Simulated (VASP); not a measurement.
# PdRu2W under several levels and settings, part 3 of 4

Several runs on PdRu2W, each with its own level, job or cell. The cell is invented: it takes the structure of a Materials Project entry for MoPdRu2 (space group 187 there), with some of its atoms replaced by other elements, volume scaled by an estimate. It may not be a known or stable phase.

VASP 6.6.1, plane waves and PAW; the level of theory is named at each step.

Still holding for the runs below: The k-mesh is coarse for a metal.

So far, pressure (GPa): step 2 (relaxation of the start cell) 0.00937; step 3 (reference run) -0.0547.

## (5) Total energy, forces and stress (r2SCAN, through ASE)

This step: r2SCAN; plane waves and PAW (W, Pd, Ru_pv); invented cell (VASP 6.6.1).

A single point gives energy, forces and stress at these settings. r2SCAN adds the kinetic-energy density, costs more than a GGA and is run with LASPH.

The input, run.py:

```python
import numpy as np
from ase.calculators.vasp import Vasp
from ase.io import read
from ase.dft.bandgap import bandgap

atoms = read('PdRu2W.cif')

calc = Vasp(
    xc='r2scan',
    pp='PBE',
    prec='Accurate',
    encut=400,
    ediff=1e-06,
    nelm=100,
    ismear=0,
    sigma=0.01,
    lreal=False,
    algo='Normal',
    lasph=True,
    nbands=28,
    lorbit=11,
    lwave=False,
    lcharg=False,
    kpar=2,
    isif=2,
    pp_version='64',
    setups={'W': '', 'Pd': '', 'Ru': '_pv'},
    kpts=(9, 9, 3),
    gamma=True,
    txt='vasp.out',
)
atoms.calc = calc

print("energy (eV):", round(atoms.get_potential_energy(), 6))
print("Fermi level (eV):", round(calc.get_fermi_level(), 4))
print("forces (eV/A):")
print(np.round(atoms.get_forces(), 4))
print("stress (GPa, Voigt, tension positive):", np.round(atoms.get_stress() * 160.21766, 3))
gap, p1, p2 = bandgap(calc, direct=False)
print("gap on the mesh (eV):", round(gap, 4))
```

The input, PdRu2W.cif:

```cif
data_PdRu2W
_cell_length_a 2.76707989
_cell_length_b 2.76707989
_cell_length_c 8.90163548
_cell_angle_alpha 90.00000000
_cell_angle_beta 90.00000000
_cell_angle_gamma 120.00000000
_space_group_name_H-M_alt 'P-6m2'
_space_group_name_Hall 'P -6 2'
_space_group_IT_number 187
loop_
_space_group_symop_operation_xyz
'x,y,z'
'-x+y,-x,-z'
'-y,x-y,z'
'x,y,-z'
'-x+y,-x,z'
'-y,x-y,-z'
'-y,-x,-z'
'x,x-y,z'
'-x+y,y,-z'
'-y,-x,z'
'x,x-y,-z'
'-x+y,y,z'
loop_
_atom_site_label
_atom_site_type_symbol
_atom_site_symmetry_multiplicity
_atom_site_Wyckoff_symbol
_atom_site_fract_x
_atom_site_fract_y
_atom_site_fract_z
_atom_site_occupancy
W1 W 1 a 0.0000000000 0.0000000000 0.0000000000 1
Pd1 Pd 1 b 0.0000000000 0.0000000000 0.5000000000 1
Ru1 Ru 2 i 0.6666666667 0.3333333333 0.2426002180 1
```

The projector-augmented-wave data sets are W, Pd and Ru_pv (PBE family, release 64).

The run is started by

```
$ export ASE_VASP_COMMAND="mpirun -np 2 vasp_std"
$ python run.py
```

Log:

```text
energy (eV): -124.817327
Fermi level (eV): 9.9622
forces (eV/A):
[[-0.     -0.      0.    ]
 [ 0.      0.      0.    ]
 [-0.      0.     -0.0952]
 [-0.     -0.      0.0952]]
stress (GPa, Voigt, tension positive): [ 4.991  4.991  4.782 -0.     0.    -0.   ]
gap on the mesh (eV): 0.0
```

It took 31 s on 2 MPI ranks of AMD EPYC 9R45, shared host; peak memory 0.29 GiB.

The INCAR that ASE wrote:

```
ENCUT = 400.000000
SIGMA = 0.010000
EDIFF = 1.00e-06
ALGO = Normal
METAGGA = R2SCAN
PREC = Accurate
ISIF = 2
ISMEAR = 0
KPAR = 2
LORBIT = 11
NBANDS = 28
NELM = 100
LASPH = .TRUE.
LCHARG = .FALSE.
LWAVE = .FALSE.
LREAL = .FALSE.
```

ASE turned this into the KPOINTS:

```
KPOINTS created by Atomic Simulation Environment
0
Gamma
9 9 3
0 0 0
```

VASP's own log, vasp.out:

```text
[banner, memory and clock lines left out]
running    2 mpi-ranks, on    1 nodes
 distrk:  each k-point on    1 cores,    2 groups
 distr:  one band on    1 cores,    1 groups

 POSCAR found type information on POSCAR W PdRu
 POSCAR found :  3 types and       4 ions
|                                                                             |
|               ----> ADVICE to this user running VASP <----                  |
|                                                                             |
|     You enforced a specific xc type in the INCAR file but a different       |
|     [... a line on the potential file left out ...]
|     I HOPE YOU KNOW WHAT YOU ARE DOING!                                     |
|                                                                             |

 LDA part: xc-table for (None), standard interpolation
 POSCAR, INCAR and KPOINTS ok, starting setup
 FFT: planning ... GRIDC
 FFT: planning ... GRID_SOFT
 FFT: planning ... GRID
 WAVECAR not read
 entering main loop
       N       E                     dE             d eps       ncg     rms          rms(c)
DAV:   1     0.249552651352E+03    0.24955E+03   -0.22766E+04  1496   0.136E+03
DAV:   2    -0.125322946396E+03   -0.37488E+03   -0.36254E+03  1436   0.418E+02
DAV:   3    -0.138516697028E+03   -0.13194E+02   -0.12365E+02  1624   0.785E+01
DAV:   4    -0.138811330485E+03   -0.29463E+00   -0.29362E+00  1548   0.108E+01
DAV:   5    -0.138820957987E+03   -0.96275E-02   -0.96234E-02  1816   0.177E+00    0.292E+01
DAV:   6    -0.128986395671E+03    0.98346E+01   -0.55018E+01  1580   0.551E+01    0.210E+01
DAV:   7    -0.125446604988E+03    0.35398E+01   -0.20671E+01  1656   0.324E+01    0.768E+00
DAV:   8    -0.125526657306E+03   -0.80052E-01   -0.97406E+00  1644   0.221E+01    0.916E+00
DAV:   9    -0.124807275727E+03    0.71938E+00   -0.41239E+00  1560   0.157E+01    0.319E+00
DAV:  10    -0.124825978850E+03   -0.18703E-01   -0.35284E-01  1508   0.454E+00    0.132E+00
DAV:  11    -0.124816822394E+03    0.91565E-02   -0.67761E-02  1468   0.212E+00    0.194E-01
DAV:  12    -0.124817364952E+03   -0.54256E-03   -0.36309E-03  1572   0.383E-01    0.106E-01
DAV:  13    -0.124817415811E+03   -0.50859E-04   -0.37680E-04  1696   0.135E-01    0.447E-02
DAV:  14    -0.124817440408E+03   -0.24597E-04   -0.37403E-05  1744   0.399E-02    0.105E-02
DAV:  15    -0.124817439153E+03    0.12551E-05   -0.45624E-06  1256   0.159E-02    0.451E-03
DAV:  16    -0.124817438662E+03    0.49115E-06   -0.68829E-07   776   0.635E-03
   1 F= -.12481744E+03 E0= -.12481733E+03  d E =-.222405E-03
```

Parts of OUTCAR (step 5):

```text
  LATTYP: Found a hexagonal cell.
 ALAT       =     2.7670798900
 C/A-ratio  =     3.2169781264

The static configuration has the point symmetry D_3h.

 Found     24 irreducible k-points:

   NELECT =      44.0000    total number of electrons

 E-fermi :   9.9622

 k-point     1 :       0.0000    0.0000    0.0000
  band No.  band energies     occupation
    ...
     19       8.5228      2.00000
     20       8.5228      2.00000
     21       8.8564      2.00000
     22       9.0378      2.00000
     23       9.0378      2.00000
     24      10.1985      0.00000
     25      10.1985      0.00000
     26      11.2573      0.00000
     27      11.3532      0.00000
     28      11.3532      0.00000

 k-point     2 :       0.1111    0.0000    0.0000
  band No.  band energies     occupation
    ...
     20       8.5242      2.00000
     21       8.7467      2.00000
     22       9.1476      2.00000
     23       9.2522      2.00000
     24       9.2783      2.00000
     25      10.1461      0.00000
     26      11.4894      0.00000
     27      11.5084      0.00000
     28      11.6763      0.00000

  Total       -1.8389226     -1.8389226     -1.7616712      0.0000000      0.0000000     -0.0000000
  in kB      -49.9149003    -49.9149003    -47.8180203      0.0000000      0.0000000     -0.0000000
  external PRESSURE =     -49.2159403 kB  Pullay stress =       0.0000000 kB

  energy-cutoff  :      400.00
  volume of cell :       59.03
      direct lattice vectors                 reciprocal lattice vectors
     2.767079890  0.000000000  0.000000000     0.361391806  0.208649657  0.000000000
    -1.383539945  2.396361479  0.000000000     0.000000000  0.417299313  0.000000000
     0.000000000  0.000000000  8.901635480     0.000000000  0.000000000  0.112338907

 POSITION                                       TOTAL-FORCE (eV/Angst)
 -----------------------------------------------------------------------------------
      0.00000      0.00000      0.00000        -0.000000     -0.000000      0.000000
      0.00000      0.00000      4.45082         0.000000      0.000000      0.000000
      1.38354      0.79879      2.15954        -0.000000      0.000000     -0.095198
      1.38354      0.79879      6.74210        -0.000000     -0.000000      0.095198
 -----------------------------------------------------------------------------------
    total drift:                                0.000002     -0.000001      0.000000

  FREE ENERGIE OF THE ION-ELECTRON SYSTEM (eV)
  ---------------------------------------------------
  free  energy   TOTEN  =      -124.8174386617 eV

  energy  without entropy=     -124.8172162570  energy(sigma->0) =     -124.81732746

 total charge
# of ion       s       p       d       tot
------------------------------------------
    1        0.688   0.719   4.246   5.652
    2        0.543   0.494   8.475   9.512
    3        0.387   6.251   5.984  12.621
    4        0.387   6.251   5.984  12.621
--------------------------------------------------
tot          2.004  13.714  24.689  40.407

[... 4 parts as in an earlier step ...]

[... 7 further parts left out ...]
```

The PAW data sets were made with PBE, which is usual practice but a small mismatch for other functionals. At this level the cell is under a tension of 4.9 GPa, so at these settings it is away from equilibrium.

This step gave:

```yaml
scf_cycles: 16
free_energy_toten: -124.8174 eV
energy_at_zero_smearing: -124.8173 eV
fermi_energy: 9.962 eV
pressure: -4.922 GPa
```

Force by atom:

| atom | x (eV/Å) | y (eV/Å) | z (eV/Å) | size |
| --- | --- | --- | --- | --- |
| W1 | 0.0000 | 0.0000 | 0.0000 | 0.0000 |
| Pd2 | 0.0000 | 0.0000 | 0.0000 | 0.0000 |
| Ru3 | 0.0000 | 0.0000 | -0.0952 | 0.0952 |
| Ru4 | 0.0000 | 0.0000 | 0.0952 | 0.0952 |

The pressure is -4.92 GPa and the largest force 0.095 eV/Å, so the cell is not at a minimum at these settings.

## (6) Total energy, forces and stress (r2SCAN + D4, through ASE)

This step: r2SCAN with D4, spin-polarised from a ferromagnetic start; plane waves and PAW (W, Pd, Ru_pv); invented cell (VASP 6.6.1).

A single point gives energy, forces and stress at these settings.

Edit run.py of step 5 so:

```diff
@@ -14,8 +14,15 @@
     nelm=100,
-    ismear=0,
-    sigma=0.01,
+    ismear=-1,
+    sigma=0.02,
     lreal=False,
     algo='Normal',
+    ivdw=13,
+    vdw_s6=1.0,
+    vdw_s8=0.6018749,
+    vdw_a1=0.51559235,
+    vdw_a2=5.77342911,
     lasph=True,
-    nbands=28,
+    nbands=30,
+    ispin=2,
+    lmaxmix=4,
     lorbit=11,
@@ -30,2 +37,3 @@
     txt='vasp.out',
+    magmom=[0.0, 0.0, 1.0, 1.0],
 )
@@ -38,2 +46,3 @@
 print("stress (GPa, Voigt, tension positive):", np.round(atoms.get_stress() * 160.21766, 3))
+print("magnetic moment (muB):", round(atoms.get_magnetic_moment(), 3))
 gap, p1, p2 = bandgap(calc, direct=False)
```

PdRu2W.cif is that of step 5.

Log:

```text
energy (eV): -125.542885
Fermi level (eV): 9.9645
forces (eV/A):
[[-0.      0.      0.    ]
 [-0.      0.      0.    ]
 [ 0.      0.     -0.0939]
 [ 0.     -0.      0.0939]]
stress (GPa, Voigt, tension positive): [ 6.692  6.692  6.256 -0.     0.    -0.   ]
magnetic moment (muB): 0.137
gap on the mesh (eV): 0.0
```

Elapsed: 74 s, on 2 MPI ranks; peak memory 0.35 GiB; 2.4 min of CPU time.

ASE turned this into the INCAR:

```
ENCUT = 400.000000
SIGMA = 0.020000
VDW_S6 = 1.000000
VDW_S8 = 0.601875
VDW_A1 = 0.515592
VDW_A2 = 5.773429
EDIFF = 1.00e-06
ALGO = Normal
METAGGA = R2SCAN
PREC = Accurate
ISIF = 2
ISMEAR = -1
ISPIN = 2
KPAR = 2
LMAXMIX = 4
LORBIT = 11
NBANDS = 30
NELM = 100
IVDW = 13
MAGMOM = 2*0.0000 2*1.0000
LASPH = .TRUE.
LCHARG = .FALSE.
LWAVE = .FALSE.
LREAL = .FALSE.
```

ASE turned this into the KPOINTS:

```
KPOINTS created by Atomic Simulation Environment
0
Gamma
9 9 3
0 0 0
```

VASP's own log, vasp.out:

```text
[banner, memory and clock lines left out]
running    2 mpi-ranks, on    1 nodes
 distrk:  each k-point on    1 cores,    2 groups
 distr:  one band on    1 cores,    1 groups

 POSCAR found type information on POSCAR W PdRu
 POSCAR found :  3 types and       4 ions
 [... a notice as in an earlier step ...]

 LDA part: xc-table for (None), standard interpolation
 POSCAR, INCAR and KPOINTS ok, starting setup
 FFT: planning ... GRIDC
 FFT: planning ... GRID_SOFT
 FFT: planning ... GRID
 WAVECAR not read
 entering main loop
       N       E                     dE             d eps       ncg     rms          rms(c)
DAV:   1     0.253751432329E+03    0.25375E+03   -0.22609E+04  3216   0.127E+03
DAV:   2    -0.127113947899E+03   -0.38087E+03   -0.36517E+03  3174   0.401E+02
DAV:   3    -0.138389007838E+03   -0.11275E+02   -0.10906E+02  3262   0.740E+01
DAV:   4    -0.138564257810E+03   -0.17525E+00   -0.17492E+00  3564   0.843E+00
DAV:   5    -0.138568461020E+03   -0.42032E-02   -0.42025E-02  3640   0.116E+00    0.296E+01
DAV:   6    -0.128651215594E+03    0.99172E+01   -0.47587E+01  3234   0.504E+01    0.211E+01
DAV:   7    -0.125533990107E+03    0.31172E+01   -0.18106E+01  3210   0.302E+01    0.767E+00
DAV:   8    -0.125279089457E+03    0.25490E+00   -0.55639E+00  3270   0.189E+01    0.847E+00
DAV:   9    -0.124818768916E+03    0.46032E+00   -0.27743E+00  3128   0.132E+01    0.331E+00
DAV:  10    -0.124826911944E+03   -0.81430E-02   -0.36418E-01  3048   0.486E+00    0.167E+00
DAV:  11    -0.124821108308E+03    0.58036E-02   -0.29987E-02  3254   0.139E+00    0.596E-01
DAV:  12    -0.124819797119E+03    0.13112E-02   -0.13409E-02  3396   0.866E-01    0.152E-01
DAV:  13    -0.124819932964E+03   -0.13585E-03   -0.85074E-04  3336   0.235E-01    0.826E-02
DAV:  14    -0.124819984253E+03   -0.51289E-04   -0.17944E-04  3312   0.842E-02    0.323E-02
DAV:  15    -0.124819990171E+03   -0.59179E-05   -0.15391E-05  3780   0.262E-02    0.172E-02
DAV:  16    -0.124819996005E+03   -0.58344E-05   -0.10013E-05  3198   0.220E-02    0.116E-02
DAV:  18    -0.124820004471E+03   -0.41489E-05   -0.12132E-05  3210   0.213E-02    0.630E-03
DAV:  19    -0.124820007466E+03   -0.29945E-05   -0.15616E-05  3240   0.239E-02    0.342E-03
DAV:  20    -0.124820008595E+03   -0.11298E-05   -0.43303E-06  2652   0.126E-02    0.289E-03
DAV:  21    -0.124820008844E+03   -0.24864E-06   -0.38567E-07  1608   0.425E-03
   1 F= -.12554531E+03 E0= -.12554288E+03  d E =-.485016E-02  mag=     0.1373
```

OUTCAR, selected parts (step 6):

```text
   k-points           NKPTS =     24   k-points in BZ     NKDIM =     24   number of bands    NBANDS=     30

   NELECT =      44.0000    total number of electrons

 E-fermi :   9.9645

 spin component 1
 k-point     1 :       0.0000    0.0000    0.0000
  band No.  band energies     occupation
    ...
     19       8.5001      1.00000
     20       8.5001      1.00000
     21       8.8530      1.00000
     22       9.0150      1.00000
     23       9.0150      1.00000
     24      10.1457      0.00012
     25      10.1457      0.00012
     26      11.2575      0.00000
     27      11.3182      0.00000
     28      11.3182      0.00000
    ...

 k-point     2 :       0.1111    0.0000    0.0000
  band No.  band energies     occupation
    ...
     20       8.4986      1.00000
     21       8.7302      1.00000
     22       9.1439      1.00000
     23       9.2147      1.00000
     24       9.2476      1.00000
     25      10.0974      0.00130
     26      11.4523      0.00000
     27      11.4824      0.00000
     28      11.6677      0.00000
     29      13.9844      0.00000
    ...

  DFT-D4 for vdW energy calculation

  Edisp (eV):   -0.72530

  Total      -2.46555    -2.46555    -2.30479    -0.00000     0.00000    -0.00000
  in kB     -66.92371   -66.92371   -62.56022    -0.00000     0.00000    -0.00000
  external pressure =      -65.47 kB  Pullay stress =        0.00 kB

 POSITION                                       TOTAL-FORCE (eV/Angst)
 -----------------------------------------------------------------------------------
      0.00000      0.00000      0.00000        -0.000000      0.000000      0.000000
      0.00000      0.00000      4.45082        -0.000000      0.000000      0.000000
      1.38354      0.79879      2.15954         0.000000      0.000000     -0.093851
      1.38354      0.79879      6.74210         0.000000     -0.000000      0.093851
 -----------------------------------------------------------------------------------
    total drift:                                0.000002     -0.000001      0.000000

  FREE ENERGIE OF THE ION-ELECTRON SYSTEM (eV)
  ---------------------------------------------------
  free  energy   TOTEN  =      -125.5453097646 eV

  energy  without entropy=     -125.5404596094  energy(sigma->0) =     -125.54288469

 magnetization (x)
# of ion       s       p       d       tot
------------------------------------------
    1       -0.001  -0.001  -0.018  -0.020
    2       -0.000  -0.002   0.025   0.023
    3       -0.001  -0.000   0.068   0.067
    4       -0.001  -0.000   0.068   0.067
--------------------------------------------------
tot         -0.003  -0.004   0.143   0.137

[... 7 parts as in an earlier step ...]

[... 14 further parts left out ...]
```

At this level the cell is under a tension of 6.5 GPa, so at these settings it is away from equilibrium. Dispersion corrections of this kind ignore metallic screening and tend to overbind metals.

This step gave:

| Property | Result |
| --- | --- |
| SCF cycles | 21 |
| bands | 30 |
| free energy (TOTEN) | -125.5453 eV |
| energy at zero smearing | -125.5429 eV |
| Fermi energy | 9.964 eV |
| pressure | -6.547 GPa |
| moment of the cell, from the last line of the log | 0.1373 μB |

Spin moment in the PAW sphere by atom:

| atom | spin moment in the PAW sphere (μB) |
| --- | --- |
| W1 | -0.0200 |
| Pd2 | 0.0230 |
| Ru3 | 0.0670 |
| Ru4 | 0.0670 |

Force by atom:

| atom | x (eV/Å) | y (eV/Å) | z (eV/Å) | size |
| --- | --- | --- | --- | --- |
| W1 | 0.0000 | 0.0000 | 0.0000 | 0.0000 |
| Pd2 | 0.0000 | 0.0000 | 0.0000 | 0.0000 |
| Ru3 | 0.0000 | 0.0000 | -0.0939 | 0.0939 |
| Ru4 | 0.0000 | 0.0000 | 0.0939 | 0.0939 |

The pressure is -6.55 GPa and the largest force 0.094 eV/Å, so the cell is not at a minimum at these settings.

(Continued in part 4 of 4.)

[Lines on the potential files, build, host, timing and source positions are cut from VASP's logs without a mark.]

[Logs are printed without paths, hosts, clocks, repeated set-up lines and the standing remarks that a program may print on its own settings, such as how far it seeks lower states.]

[Hosts, paths, dates, database ids (printed as entryN), source tags and the programs' standing remarks are cut or masked in the printed files.]

[A measured line is paired with the nearest computed mode of its activity, which favours agreement.]

[In band tables of VASP the shares of atoms and orbitals are scaled to a sum of 1 inside the atoms' spheres.]
